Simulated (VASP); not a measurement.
# NaLiICl (Pmmm) in VASP: notebook, part 2 of 2

VASP 6.6.1. The steps go on from the part before.

**3. Single point, PBEsol (strain +0.0375 x Voigt [1, -1, 0, 0, 0, 0])**

Contents of INCAR:

```
PREC     = Accurate       # precision mode
ENCUT    = 520            # plane-wave cutoff, eV
EDIFF    = 1E-6           # SCF threshold, eV
ISMEAR   = 0              # smearing method
SIGMA    = 0.05           # smearing width, eV
LREAL    = False          # projectors in reciprocal space
LASPH    = True           # aspherical terms in the spheres
NELM     = 100            # most SCF steps
ALGO     = Normal         # electronic algorithm
ISIF     = 2              # what is computed and relaxed
LWAVE    = False          # write WAVECAR
LCHARG   = False          # write CHGCAR
GGA      = PS             # functional
NBANDS   = 20             # bands
```

Contents of KPOINTS:

```
regular mesh
0
Gamma
  6 6 4
```

Contents of POSCAR:

```
NaLiICl
1.0
    4.2450723500      0.0000000000      0.0000000000
    0.0000000000      3.9381996500      0.0000000000
    0.0000000000      0.0000000000      6.2153440000
Na Li I Cl
1 1 1 1
Direct
    0.5000000000      0.5000000000      0.5000000000
    0.0000000000      0.0000000000      0.0000000000
    0.5000000000      0.5000000000      0.0000000000
    0.0000000000      0.0000000000      0.5000000000
```

Potentials or basis: VASP PAW PBE potentials, release 64 (Na_pv, Li_sv, I, Cl).

On the command line:

```sh
$ cat potpaw_PBE.64/Na_pv/POTCAR potpaw_PBE.64/Li_sv/POTCAR potpaw_PBE.64/I/POTCAR potpaw_PBE.64/Cl/POTCAR > POTCAR
$ mpirun -np 1 vasp_std > vasp.out
```

OUTCAR:

```text
PREC = Accurate
   ENCUT = 520
   EDIFF = 1E-6
   ISMEAR = 0
   LREAL = False
   LASPH = True
   NELM = 100
   ISIF = 2
   GGA = PS

 ion  position               nearest neighbor table
   1  0.500  0.500  0.500-   3 3.11   3 3.11
   2  0.000  0.000  0.000-   3 2.90   3 2.90   3 2.90   3 2.90
   3  0.500  0.500  0.000-   2 2.90   2 2.90   2 2.90   2 2.90   1 3.11   1 3.11
   4  0.000  0.000  0.500-

  LATTYP: Found a simple orthorhombic cell.
 ALAT       =     3.9381996500
 B/A-ratio  =     1.0779220779
 C/A-ratio  =     1.5782196314

  Lattice vectors:

 A1 = (   0.0000000000,  -3.9381996500,   0.0000000000)
 A2 = (   4.2450723500,   0.0000000000,   0.0000000000)
 A3 = (   0.0000000000,   0.0000000000,   6.2153440000)

Analysis of symmetry for initial positions (statically):
=====================================================================
 Subroutine PRICEL returns:
 Original cell was already a primitive cell.

 Routine SETGRP: Setting up the symmetry group for a
 simple orthorhombic supercell.

 Subroutine GETGRP returns: Found  8 space group operations
[... 168 lines left out ...]
  energy without entropy =      -12.91335219  energy(sigma->0) =      -12.91335219

 E-fermi :   1.2754     XC(G=0):  -8.1073

 val. band max:        1.0024114348   @ k =   0.5000   0.0000   0.5000
 cond. band min:       4.7450030507   @ k =   0.0000   0.0000   0.0000
 fundamental gap:      3.7425916160
 Fermi energy:         1.2754287583

 k-point     1 :       0.0000    0.0000    0.0000
  band No.  band energies     occupation
      1     -43.7899      2.00000
      2     -21.0236      2.00000
      3     -20.9850      2.00000
      4     -20.9724      2.00000
      5     -12.2691      2.00000
      6     -10.5885      2.00000
[... 541 lines left out ...]
     19      10.1718      0.00000
     20      10.4761      0.00000

 [... further k-points ...]

------------------------ aborting loop because EDIFF is reached ----------------------------------------

  FORCE on cell =-STRESS in cart. coord.  units (eV):
  Direction    XX          YY          ZZ          XY          YZ          ZX
  --------------------------------------------------------------------------------------
  -------------------------------------------------------------------------------------
  Total       -1.3780269      0.1651297     -0.6851029      0.0000000      0.0000000      0.0000000
  in kB      -21.2481094      2.5461718    -10.5637569      0.0000000      0.0000000      0.0000000
  external PRESSURE =      -9.7552315 kB  Pullay stress =       0.0000000 kB

 VOLUME and BASIS-vectors are now :
 -----------------------------------------------------------------------------
  energy-cutoff  :      520.00
  volume of cell :      103.91
      direct lattice vectors                 reciprocal lattice vectors
     4.245072350  0.000000000  0.000000000     0.235567245  0.000000000  0.000000000
     0.000000000  3.938199650  0.000000000     0.000000000  0.253923135  0.000000000
     0.000000000  0.000000000  6.215344000     0.000000000  0.000000000  0.160892140

 POSITION                                       TOTAL-FORCE (eV/Angst)
 -----------------------------------------------------------------------------------
      2.12254      1.96910      3.10767         0.000000      0.000000      0.000000
      0.00000      0.00000      0.00000         0.000000      0.000000      0.000000
      2.12254      1.96910      0.00000         0.000000      0.000000      0.000000
      0.00000      0.00000      3.10767         0.000000      0.000000      0.000000
 -----------------------------------------------------------------------------------
    total drift:                                0.000000     -0.000000     -0.000000

  FREE ENERGIE OF THE ION-ELECTRON SYSTEM (eV)
  ---------------------------------------------------
  free  energy   TOTEN  =       -12.9133521906 eV

  energy  without entropy=      -12.9133521906  energy(sigma->0) =      -12.91335219
```

OSZICAR:

```text
N       E                     dE             d eps       ncg     rms          rms(c)
DAV:   1     0.169367690473E+03    0.16937E+03   -0.10223E+04  1920   0.112E+03
DAV:   2     0.332124019965E+01   -0.16605E+03   -0.15814E+03  2216   0.256E+02
DAV:   3    -0.124173114556E+02   -0.15739E+02   -0.15651E+02  2416   0.819E+01
DAV:   4    -0.131436504964E+02   -0.72634E+00   -0.72410E+00  3384   0.163E+01
DAV:   5    -0.131518140342E+02   -0.81635E-02   -0.81614E-02  2388   0.160E+00    0.284E+00
DAV:   6    -0.129250788684E+02    0.22674E+00   -0.35528E-01  2484   0.344E+00    0.192E+00
DAV:   7    -0.129094676448E+02    0.15611E-01   -0.16536E-01  2584   0.207E+00    0.116E+00
DAV:   8    -0.129138288291E+02   -0.43612E-02   -0.25289E-02  2692   0.883E-01    0.245E-01
DAV:   9    -0.129131045700E+02    0.72426E-03   -0.40743E-03  2560   0.365E-01    0.853E-02
DAV:  10    -0.129133434941E+02   -0.23892E-03   -0.68029E-04  2256   0.148E-01    0.240E-02
DAV:  11    -0.129133510942E+02   -0.76002E-05   -0.36108E-05  2768   0.344E-02    0.753E-03
DAV:  12    -0.129133521665E+02   -0.10722E-05   -0.20372E-06  2220   0.126E-02    0.367E-03
DAV:  13    -0.129133521906E+02   -0.24153E-07   -0.47914E-07  1456   0.447E-03
   1 F= -.12913352E+02 E0= -.12913352E+02  d E =-.643120E-16
```

stdout:

```text
POSCAR found type information on POSCAR NaLiI Cl
 POSCAR found :  4 types and       4 ions
 scaLAPACK will be used
 -----------------------------------------------------------------------------
|                                                                             |
|                                                                             |
|     You enforced a specific xc type in the INCAR file but a different       |
|     I HOPE YOU KNOW WHAT YOU ARE DOING!                                     |
|                                                                             |
 -----------------------------------------------------------------------------

 LDA part: xc-table for (Slater+PW92), standard interpolation
 POSCAR, INCAR and KPOINTS ok, starting setup
 FFT: planning ... GRIDC
 FFT: planning ... GRID_SOFT
 FFT: planning ... GRID
 WAVECAR not read
 entering main loop
```

Run time: 61 s. Hardware: 1 thread of Intel Xeon Platinum 8488C (Sapphire Rapids), shared host; peak memory 0.27 GiB.

Results:

- Free energy: -12.9134 eV
- Band gap on the k mesh: 3.74 eV (least direct gap 3.98 eV)

Caveat: the cell differs from its parent crystal (strain +0.0375 x Voigt [1, -1, 0, 0, 0, 0]); the cutoff is under 1.25 times the usual one of these potentials, so pressure, stress and relaxed cells hold a basis-set (Pulay) error; the PAW data sets were made with another functional, which shifts forces and pressure a little; spin-orbit coupling is left out, which moves the levels of the heavy elements. A k mesh can miss the band edges.
